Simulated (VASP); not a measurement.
# BeIn15P16H (a cell with a defect) in VASP: further runs

BeIn15P16H (a cell with a defect) is run at these levels: HSE06; tasks: single point.

Everything below comes from runs of VASP 6.6.1. Logs are shortened: lines on timing, memory, paths and dates and some standing lists are left out, and cuts for length are marked.

### 1 The cell of the first run

The cell holds a defect, 33 atoms: a = 10.323 Å, b = 10.323 Å, c = 10.323 Å, α = 109.47°, β = 109.47°, γ = 109.47°.

### 2 Single point, HSE06

Input file POSCAR:

```
BeIn15P16H
1.0
   -5.9600683700      5.9600683700     -5.9600683700
    5.9600683700      5.9600683700      5.9600683700
    5.9600683700     -5.9600683700     -5.9600683700
In Be P H
15 1 16 1
Direct
    0.0093522260      0.0106448870      0.0038183690
    0.0093632290      0.2534418500      0.7610626700
   -0.0011350210      0.4998929540      0.5109333050
   -0.0011069740      0.7605278720      0.2502956620
    0.2475453560     -0.0043380550      0.7460586140
    0.2558186670      0.2571212710      0.4967747450
    0.2558225980      0.7463766750      0.0075124110
    0.4986242320     -0.0108250300      0.4930919340
    0.4971130940      0.2519896330      0.2503001660
    0.4971266740      0.4999004870      0.0024085380
    0.4986204270      0.7426910690      0.7395673540
    0.7517960280      0.0041109600      0.2503031830
    0.7382120270      0.2392546860     -0.0103387360
    0.7517881790      0.4999060310      0.7545307630
    0.7450182200      0.7477910980      0.4981962940
    0.3162149290      0.4999147980      0.2503145570
   -0.0017991400     -0.0041591790      0.7462333260
    0.0053844540      0.2513217310      0.5052054010
   -0.0353897570      0.4998845270      0.2502964960
    0.0053915660      0.7548012280      0.0017178080
    0.2539721010      0.0033796260      0.4988768770
    0.2552261680      0.2757357690      0.2502969750
    0.2552466020      0.4999166510      0.0261536820
    0.2539656700      0.7484714380      0.7537663220
    0.5022673540      0.0039483540      0.2502978190
    0.4942698610      0.2461412980     -0.0034546960
    0.5022617170      0.4998997360      0.7543577180
    0.4794049790      0.7240802400      0.4744775060
    0.7504981940     -0.0035676590     -0.0045868960
    0.7505026160      0.2450114780      0.7468420880
    0.7480361210      0.4998961400      0.5040409660
    0.7480593880      0.7536303200      0.2503027780
    0.1185850860      0.4998126160      0.2503031910
```

Input file INCAR.step1:

```
PREC     = Accurate       # precision mode
ENCUT    = 520            # plane-wave cutoff, eV
EDIFF    = 1E-5           # SCF threshold, eV
ISMEAR   = -1             # smearing method
SIGMA    = 0.01           # smearing width, eV
LREAL    = Auto         
LASPH    = True           # aspherical terms in the spheres
NELM     = 80             # most SCF steps
ALGO     = Normal         # electronic algorithm
ISIF     = 2              # what is computed and relaxed
LWAVE    = True           # write WAVECAR
LCHARG   = False          # write CHGCAR
NBANDS   = 161            # bands
GGA      = PE             # functional
LUSENCCL = False
```

Input file INCAR.step2:

```
PREC     = Accurate       # precision mode
ENCUT    = 520            # plane-wave cutoff, eV
EDIFF    = 1E-6           # SCF threshold, eV
ISMEAR   = -1             # smearing method
SIGMA    = 0.01           # smearing width, eV
LREAL    = Auto         
LASPH    = True           # aspherical terms in the spheres
NELM     = 80             # most SCF steps
ALGO     = Normal         # electronic algorithm
ISIF     = 2              # what is computed and relaxed
LWAVE    = False          # write WAVECAR
LCHARG   = False          # write CHGCAR
GGA      = PE             # functional
LHFCALC  = True           # exact exchange
HFSCREEN = 0.2079         # screening, 1/A
PRECFOCK = Fast         
NBANDS   = 161            # bands
ISTART   = 1            
LUSENCCL = False
```

Input file KPOINTS:

```
Automatic mesh
0
Gamma
  1 1 1
```

Potentials or basis: VASP PAW PBE potentials, release 64 (In_d, Be, P, H).

Run with:

```
$ cat potpaw_PBE.64/In_d/POTCAR potpaw_PBE.64/Be/POTCAR potpaw_PBE.64/P/POTCAR potpaw_PBE.64/H/POTCAR > POTCAR
$ cp INCAR.step1 INCAR
$ mpirun -np 1 vasp_gam > vasp.out
$ cp INCAR.step2 INCAR
$ mpirun -np 1 vasp_gam > vasp.out
```

OUTCAR:

```text
PREC = Accurate
   ENCUT = 520
   EDIFF = 1E-6
   ISMEAR = -1
   LREAL = Auto
   LASPH = True
   NELM = 80
   ISIF = 2
   GGA = PE
   LHFCALC = True
   HFSCREEN = 0.2079
   PRECFOCK = Fast
   ISTART = 1

 ion  position               nearest neighbor table
   1  0.009  0.011  0.004-  17 2.57  29 2.60  22 2.61  20 2.62
   2  0.009  0.253  0.761-  17 2.57  30 2.60  23 2.61  18 2.62
   3  0.999  0.500  0.511-  31 2.57  18 2.57  24 2.57  19 2.59
   4  0.999  0.761  0.250-  32 2.57  20 2.57  21 2.57  19 2.59
   5  0.248  0.996  0.746-  26 2.57  17 2.58  21 2.60  24 2.60
   6  0.256  0.257  0.497-  27 2.57  18 2.60  22 2.61  21 2.62
   7  0.256  0.746  0.008-  25 2.57  20 2.60  23 2.61  24 2.62
   8  0.499  0.989  0.493-  25 2.57  21 2.60  28 2.61  30 2.62
   9  0.497  0.252  0.250-  25 2.58  22 2.59  31 2.59  26 2.59
  10  0.497  0.500  0.002-  27 2.58  23 2.59  32 2.59  26 2.59
  11  0.499  0.743  0.740-  27 2.57  24 2.60  28 2.61  29 2.62
  12  0.752  0.004  0.250-  32 2.57  25 2.58  29 2.60  18 2.60
  13  0.738  0.239  0.990-  26 2.57  29 2.57  30 2.57  19 2.59
  14  0.752  0.500  0.755-  31 2.57  27 2.58  20 2.60  30 2.60
  15  0.745  0.748  0.498-  17 2.58  28 2.59  31 2.59  32 2.59
  16  0.316  0.500  0.250-  23 2.19  28 2.19  22 2.19
  17  0.998  0.996  0.746-   1 2.57   2 2.57   5 2.58  15 2.58
  18  0.005  0.251  0.505-   3 2.57   6 2.60  12 2.60   2 2.62
  19  0.965  0.500  0.250-  33 1.59   3 2.59  13 2.59   4 2.59
  20  0.005  0.755  0.002-   4 2.57   7 2.60  14 2.60   1 2.62
  21  0.254  0.003  0.499-   4 2.57   8 2.60   5 2.60   6 2.62
  22  0.255  0.276  0.250-  16 2.19   9 2.59   1 2.61   6 2.61
[... 8 lines left out ...]
  31  0.748  0.500  0.504-   3 2.57  14 2.57  15 2.59   9 2.59
  32  0.748  0.754  0.250-   4 2.57  12 2.57  10 2.59  15 2.59
  33  0.119  0.500  0.250-  19 1.59

  LATTYP: Found a body centered cubic cell.
 ALAT       =    11.9201367400

  Lattice vectors:

 A1 = (  -5.9600683700,   5.9600683700,  -5.9600683700)
 A2 = (   5.9600683700,   5.9600683700,   5.9600683700)
 A3 = (   5.9600683700,  -5.9600683700,  -5.9600683700)

Analysis of symmetry for initial positions (statically):
=====================================================================
 Subroutine PRICEL returns:
 Original cell was already a primitive cell.

 Routine SETGRP: Setting up the symmetry group for a
 body centered cubic supercell.

 Subroutine GETGRP returns: Found  1 space group operations
 (whereof  1 operations were pure point group operations)
 out of a pool of 48 trial point group operations.

The static configuration has the point symmetry C_1 .

Analysis of symmetry for dynamics (positions and initial velocities):
=====================================================================
 Subroutine PRICEL returns:
 Original cell was already a primitive cell.

 Routine SETGRP: Setting up the symmetry group for a
 body centered cubic supercell.

 Subroutine GETGRP returns: Found  1 space group operations
 (whereof  1 operations were pure point group operations)
 out of a pool of 48 trial point group operations.

The dynamic configuration has the point symmetry C_1 .

 Subroutine INISYM returns: Found  1 space group operations
 (whereof  1 operations are pure point group operations),
 and found     1 'primitive' translations

----------------------------------------------------------------------------------------

                                     Primitive cell

  volume of cell :     846.8641

  direct lattice vectors                    reciprocal lattice vectors
    -5.960068370  5.960068370 -5.960068370     0.000000000  0.083891655 -0.083891655
     5.960068370  5.960068370  5.960068370     0.083891655  0.083891655  0.000000000
     5.960068370 -5.960068370 -5.960068370     0.083891655  0.000000000 -0.083891655

  length of vectors
    10.323141233 10.323141233 10.323141233     0.118640716  0.118640716  0.118640716

  position of ions in fractional coordinates (direct lattice)
     0.009352226  0.010644887  0.003818369
     0.009363229  0.253441850  0.761062670
     0.998864979  0.499892954  0.510933305
     0.998893026  0.760527872  0.250295662
     0.247545356  0.995661945  0.746058614
     0.255818667  0.257121271  0.496774745
[... 25 lines left out ...]
     0.748059388  0.753630320  0.250302778
     0.118585086  0.499812616  0.250303191

  ion indices of the primitive-cell ions
   primitive index   ion index
                 1           1
                 2           2
                 3           3
                 4           4
                 5           5
                 6           6
[... 25 lines left out ...]
                32          32
                33          33

----------------------------------------------------------------------------------------

 KPOINTS: Automatic mesh

Automatic generation of k-mesh.
 Grid dimensions read from file:
 generate k-points for:    1    1    1

 Generating k-lattice:

  Cartesian coordinates                     Fractional coordinates (reciprocal lattice)
     0.000000000  0.083891655 -0.083891655     1.000000000  0.000000000  0.000000000
     0.083891655  0.083891655  0.000000000     0.000000000  1.000000000  0.000000000
     0.083891655  0.000000000 -0.083891655     0.000000000  0.000000000  1.000000000

  Length of vectors
     0.118640716  0.118640716  0.118640716

  Shift w.r.t. Gamma in fractional coordinates (k-lattice)
     0.000000000  0.000000000  0.000000000

 Subroutine IBZKPT returns following result:
 ===========================================

 Found      1 irreducible k-points:

 Following reciprocal coordinates:
            Coordinates               Weight
  0.000000  0.000000  0.000000      1.000000
   k-points           NKPTS =      1   k-points in BZ     NKDIM =      1   number of bands    NBANDS=    161
   number of dos      NEDOS =    301   number of ions     NIONS =     33
   total plane-waves  NPLWV = 512000
   dimension x,y,z NGX =    80 NGY =   80 NGZ =   80
   dimension x,y,z NGXF=   160 NGYF=  160 NGZF=  160
   ions per type =              15   1  16   1
   NGX,Y,Z   is equivalent  to a cutoff of  12.88, 12.88, 12.88 a.u.
   NGXF,Y,Z  is equivalent  to a cutoff of  25.77, 25.77, 25.77 a.u.
 SYSTEM =  unknown system
   PREC   = accura    normal or accurate (medium, high low for compatibility)
   ISTART =      1    job   : 0-new  1-cont  2-samecut
   ICHARG =      0    charge: 1-file 2-atom 10-const
   ISPIN  =      1    spin polarized calculation?
   LNONCOLLINEAR =      F non collinear calculations
   LSORBIT =      F    spin-orbit coupling
   LASPH  =      T    aspherical Exc in radial PAW
   ENCUT  =  520.0 eV  38.22 Ry    6.18 a.u.  19.19 19.19 19.19*2*pi/ulx,y,z
   NELM   =     80;   NELMIN=  2; NELMDL=  0     # of ELM steps
   EDIFF  = 0.1E-05   stopping-criterion for ELM
   LREAL  =      T    real-space projection
   EDIFFG = 0.1E-04   stopping-criterion for IOM
   NSW    =      0    number of steps for IOM
   IBRION =     -1    ionic relax: 0-MD 1-quasi-New 2-CG
   NFREE  =      0    steps in history (QN), initial steepest desc. (CG)
   ISIF   =      2    stress and relaxation
   ISYM   =      3    0-nonsym 1-usesym 2-fastsym
   POTIM  = 0.5000    time-step for ionic-motion
   TEBEG  =    0.0;   TEEND  =   0.0 temperature during run
   PSTRESS=    0.0 pullay stress
   NELECT =     278.0000    total number of electrons
   NUPDOWN=      -1.0000    fix difference up-down
   EMIN   =  10.00;   EMAX   =-10.00  energy-range for DOS
   EFERMI =   0.00;   METHOD = LEGACY
   ISMEAR =    -1;   SIGMA  =   0.01  broadening in eV -4-tet -1-fermi 0-gaus
   EFERMI_NEDOS =   21; number of points for ismear=-14 and -15
   IALGO  =     38    algorithm
   IMIX   =      1    mixing-type and parameters
     AMIX     =   0.40;   BMIX     =  1.00
     AMIX_MAG =   1.60;   BMIX_MAG =  1.00
  volume/ion in A,a.u.               =      25.66       173.18
  Fermi-wavevector in a.u.,A,eV,Ry     =   1.129324  2.134113 17.352496  1.275372
  Thomas-Fermi vector in A             =   2.266017
   LORBIT       =      0    0 simple, 1 ext, 2 COOP (PROOUT), +10 PAW based schemes
   GGA     = PE    functional components
   LHFCALC =     T    Hartree Fock is set to
   PRECFOCK=fast      Normal, Fast or Accurate (Low or Medium for compatibility)
   ENCUT4O =  -1.0   cutoff for four orbital integrals eV
   NKREDX  =     1    reduce k-point grid by
   NKREDY  =     1    reduce k-point grid by
   NKREDZ  =     1    reduce k-point grid by
   AEXX    =    0.2500 exact exchange contribution
   HFSCREEN=    0.2079 screening length (either q_TF or 0.3 A-1)
   HFSCREENC=   0.2079 screening length for correlation (either q_TF or 0.3 A-1)
   ENCUTFOCK=  -1.0 apply spherical cutoff to Coloumb kernel
   IVDW    =     0    specifies the selected vdW correction
   LEPSILON=     F    determine dielectric tensor
   LRPA    =     F    only Hartree local field effects (RPA)
 non-spin polarized calculation
  energy-cutoff  :      520.00
  volume of cell :      846.86
 maximum number of plane-waves:     11416
 NGX is ok and might be reduce to    80
  NGX = 40; NGY = 40; NGZ = 40

 number of electron     278.0000001 magnetization

 Free energy of the ion-electron system (eV)
  ---------------------------------------------------
  ext. energy  EPLUGINS =         0.00000000
  ---------------------------------------------------
  free energy    TOTEN  =      -161.73321424 eV

  energy without entropy =     -161.73321424  energy(sigma->0) =     -161.73321424

 E-fermi :   4.2631     XC(G=0):  -7.4774

 val. band max:        3.9870194798   @ k =   0.0000   0.0000   0.0000
 cond. band min:       5.3629424987   @ k =   0.0000   0.0000   0.0000
 fundamental gap:      1.3759230188
 Fermi energy:         4.2630506625

 k-point     1 :       0.0000    0.0000    0.0000
  band No.  band energies     occupation
      1     -11.9576      2.00000
      2     -11.9380      2.00000
      3     -11.9380      2.00000
      4     -11.9090      2.00000
      5     -11.9020      2.00000
      6     -11.9019      2.00000
[... 143 lines left out ...]
    150       7.7454      0.00000
    151       7.7591      0.00000
 [bands above 151 left out]

------------------------ aborting loop because EDIFF is reached ----------------------------------------

  FORCE on cell =-STRESS in cart. coord.  units (eV):
  Direction    XX          YY          ZZ          XY          YZ          ZX
  --------------------------------------------------------------------------------------
  -------------------------------------------------------------------------------------
  Total      -15.4142089    -15.4030442    -15.4117938     -0.9721769     -0.8400991      0.9736026
  in kB      -29.1620537    -29.1409313    -29.1574847     -1.8392559     -1.5893788      1.8419532
  external PRESSURE =     -29.1534899 kB  Pullay stress =       0.0000000 kB

 VOLUME and BASIS-vectors are now :
 -----------------------------------------------------------------------------
  energy-cutoff  :      520.00
  volume of cell :      846.86
      direct lattice vectors                 reciprocal lattice vectors
    -5.960068370  5.960068370 -5.960068370     0.000000000  0.083891655 -0.083891655
     5.960068370  5.960068370  5.960068370     0.083891655  0.083891655  0.000000000
     5.960068370 -5.960068370 -5.960068370     0.083891655  0.000000000 -0.083891655

 POSITION                                       TOTAL-FORCE (eV/Angst)
 -----------------------------------------------------------------------------------
      0.03046      0.09643     -0.01505         0.003902      0.020806     -0.007665
      5.99071     -2.96965     -3.08126        -0.002857      0.009128     -0.019577
      0.07129      5.88750     -6.01910         0.008916     -0.006924     -0.044097
      0.07111      8.99449     -2.91245         0.013951      0.053681      0.012010
      8.90539      2.96304      0.01227        -0.002721     -0.000283      0.006883
      2.96858      0.09635     -2.95305        -0.007418      0.022535     -0.000764
[... 25 lines left out ...]
      1.52502      7.45835     -1.45862        -0.003657      0.001418     -0.004062
      3.76397      2.19387      0.78032         1.413025     -1.411799      1.412859
 -----------------------------------------------------------------------------------
    total drift:                               -0.101777      0.107321     -0.084797

  FREE ENERGIE OF THE ION-ELECTRON SYSTEM (eV)
  ---------------------------------------------------
  free  energy   TOTEN  =      -161.7332142435 eV

  energy  without entropy=     -161.7332142435  energy(sigma->0) =     -161.73321424
```

It took 5.3 min on 1 × NVIDIA H100 80GB with 1 thread of AMD EPYC 7R13 (Zen 3), shared host; peak memory 1.7 GiB.

What came out:

```yaml
Free_energy: -161.7332 eV
Pressure: -2.9 GPa
Largest_force: 2.447 eV/Å
Band_gap_on_the_k_mesh: 1.38 eV
```

Forces in eV/Å, atoms in the order of the input:
```
In   0.004  0.021 -0.008
In  -0.003  0.009 -0.020
In   0.009 -0.007 -0.044
In   0.014  0.054  0.012
In  -0.003  0.000  0.007
In  -0.007  0.023 -0.001
In  -0.008  0.005 -0.018
In  -0.022 -0.002 -0.005
In  -0.002 -0.016 -0.005
In   0.000  0.003  0.013
In  -0.023 -0.001 -0.002
In   0.000  0.001  0.007
In  -0.050 -0.014  0.010
In   0.005 -0.003  0.001
In   0.019  0.000 -0.009
Be   0.050 -0.051  0.049
P    0.001 -0.001  0.001
P    0.002  0.000  0.004
P   -1.349  1.347 -1.349
P    0.002 -0.004 -0.001
P   -0.001 -0.003  0.003
P   -0.030 -0.008 -0.031
P   -0.030  0.030  0.009
P    0.000 -0.003  0.004
P    0.001 -0.001  0.000
P   -0.002  0.004 -0.005
P    0.003 -0.002 -0.001
P    0.008  0.030 -0.031
P    0.002  0.000  0.002
P    0.004 -0.002 -0.001
P   -0.003  0.003 -0.002
P   -0.004  0.001 -0.004
H    1.413 -1.412  1.413
```

Stress tensor (GPa, compression positive):
```
-2.92 -0.18  0.18
-0.18 -2.91 -0.16
 0.18 -0.16 -2.92
```

Levels at points of the mesh, in eV from the valence-band top:
| k point | band 136 | band 137 | band 138 | band 139 | band 140 | band 141 | band 142 | band 143 |
| --- | --- | --- | --- | --- | --- | --- | --- | --- |
| (0.00, 0.00, 0.00) | -0.83 | -0.08 | 0.00 | 0.00 | 1.38 | 2.22 | 2.65 | 2.65 |

Caveat: the k points lie up to 0.75 Å⁻¹ apart; the PAW data sets were made with another functional, which shifts forces and pressure a little; spin-orbit coupling is left out, which moves the levels of the heavy elements.

### 3 Single point, HSE06

Changes to POSCAR since step 2:

```diff
@@ -26,3 +26,3 @@
     0.0053844540      0.2513217310      0.5052054010
-   -0.0353897570      0.4998845270      0.2502964960
+   -0.0362053740      0.4998848970      0.2502964640
     0.0053915660      0.7548012280      0.0017178080
@@ -40,2 +40,2 @@
     0.7480593880      0.7536303200      0.2503027780
-    0.1185850860      0.4998126160      0.2503031910
+    0.1443809850      0.4998016180      0.2503040520
```

Input file INCAR.step1:

```
  PREC = Accurate
  ENCUT = 520
  EDIFF = 1E-5
  ISMEAR = -1
  SIGMA = 0.01
  LREAL = Auto
  LASPH = True
  NELM = 100
  ALGO = Normal
  ISIF = 2
  LWAVE = True
  LCHARG = False
  GGA = PE
  NBANDS = 161
  LUSENCCL = False
```

Input file INCAR.step2:

```
  PREC = Accurate
  ENCUT = 520
  EDIFF = 1E-6
  ISMEAR = -1
  SIGMA = 0.01
  LREAL = Auto
  LASPH = True
  NELM = 100
  ALGO = Normal
  ISIF = 2
  LWAVE = False
  LCHARG = False
  GGA = PE
  LHFCALC = True
  HFSCREEN = 0.2079
  PRECFOCK = Fast
  ISTART = 1
  NBANDS = 161
  LUSENCCL = False
```

KPOINTS is that of step 2.

Potentials or basis: VASP PAW PBE potentials, release 64 (In_d, Be, P, H).

Run with:

```
$ cat potpaw_PBE.64/In_d/POTCAR potpaw_PBE.64/Be/POTCAR potpaw_PBE.64/P/POTCAR potpaw_PBE.64/H/POTCAR > POTCAR
$ cp INCAR.step1 INCAR
$ mpirun -np 1 vasp_gam > vasp.out
$ cp INCAR.step2 INCAR
$ mpirun -np 1 vasp_gam > vasp.out
```

Wall time 5.2 min (1 × NVIDIA H100 80GB with 1 thread of AMD EPYC 7R13 (Zen 3), shared host); peak memory 1.7 GiB.

The run converged. Its results:

| Quantity | Value |
| --- | --- |
| Free energy | -160.9039 eV |
| Pressure | -3.0 GPa |
| Largest force | 3.286 eV/Å |
| Band gap on the k mesh | 1.33 eV |

Forces in eV/Å, atoms in the order of the input:
```
In   0.013  0.033 -0.015
In   0.007  0.017 -0.032
In   0.026 -0.024 -0.116
In   0.031  0.125  0.029
In  -0.014 -0.005  0.012
In  -0.015  0.035  0.009
In  -0.016 -0.005 -0.030
In  -0.034 -0.012 -0.012
In   0.001 -0.036 -0.002
In   0.003  0.000  0.033
In  -0.035  0.007  0.008
In   0.005  0.013  0.012
In  -0.122 -0.031  0.027
In   0.010 -0.008 -0.010
In   0.039 -0.003 -0.006
Be   0.124 -0.125  0.123
P    0.000  0.001 -0.001
P   -0.003  0.004  0.007
P   -1.704  1.702 -1.704
P   -0.002 -0.008 -0.005
P   -0.005 -0.007 -0.002
P   -0.099 -0.030 -0.100
P   -0.099  0.098  0.030
P   -0.004  0.002  0.008
P   -0.001  0.000 -0.002
P   -0.010  0.019 -0.020
P    0.001  0.000 -0.002
P    0.029  0.099 -0.099
P    0.006  0.004 -0.002
P    0.008  0.002 -0.005
P   -0.018  0.018 -0.011
P   -0.019  0.010 -0.019
H    1.898 -1.896  1.897
```

Levels at points of the mesh, in eV from the valence-band top:
```tsv
k point	band 136	band 137	band 138	band 139	band 140	band 141	band 142	band 143
(0.00, 0.00, 0.00)	-0.83	-0.03	0.00	0.00	1.33	1.94	2.60	2.65
```

Caveat: the k points lie up to 0.75 Å⁻¹ apart; the PAW data sets were made with another functional, which shifts forces and pressure a little; spin-orbit coupling is left out, which moves the levels of the heavy elements.
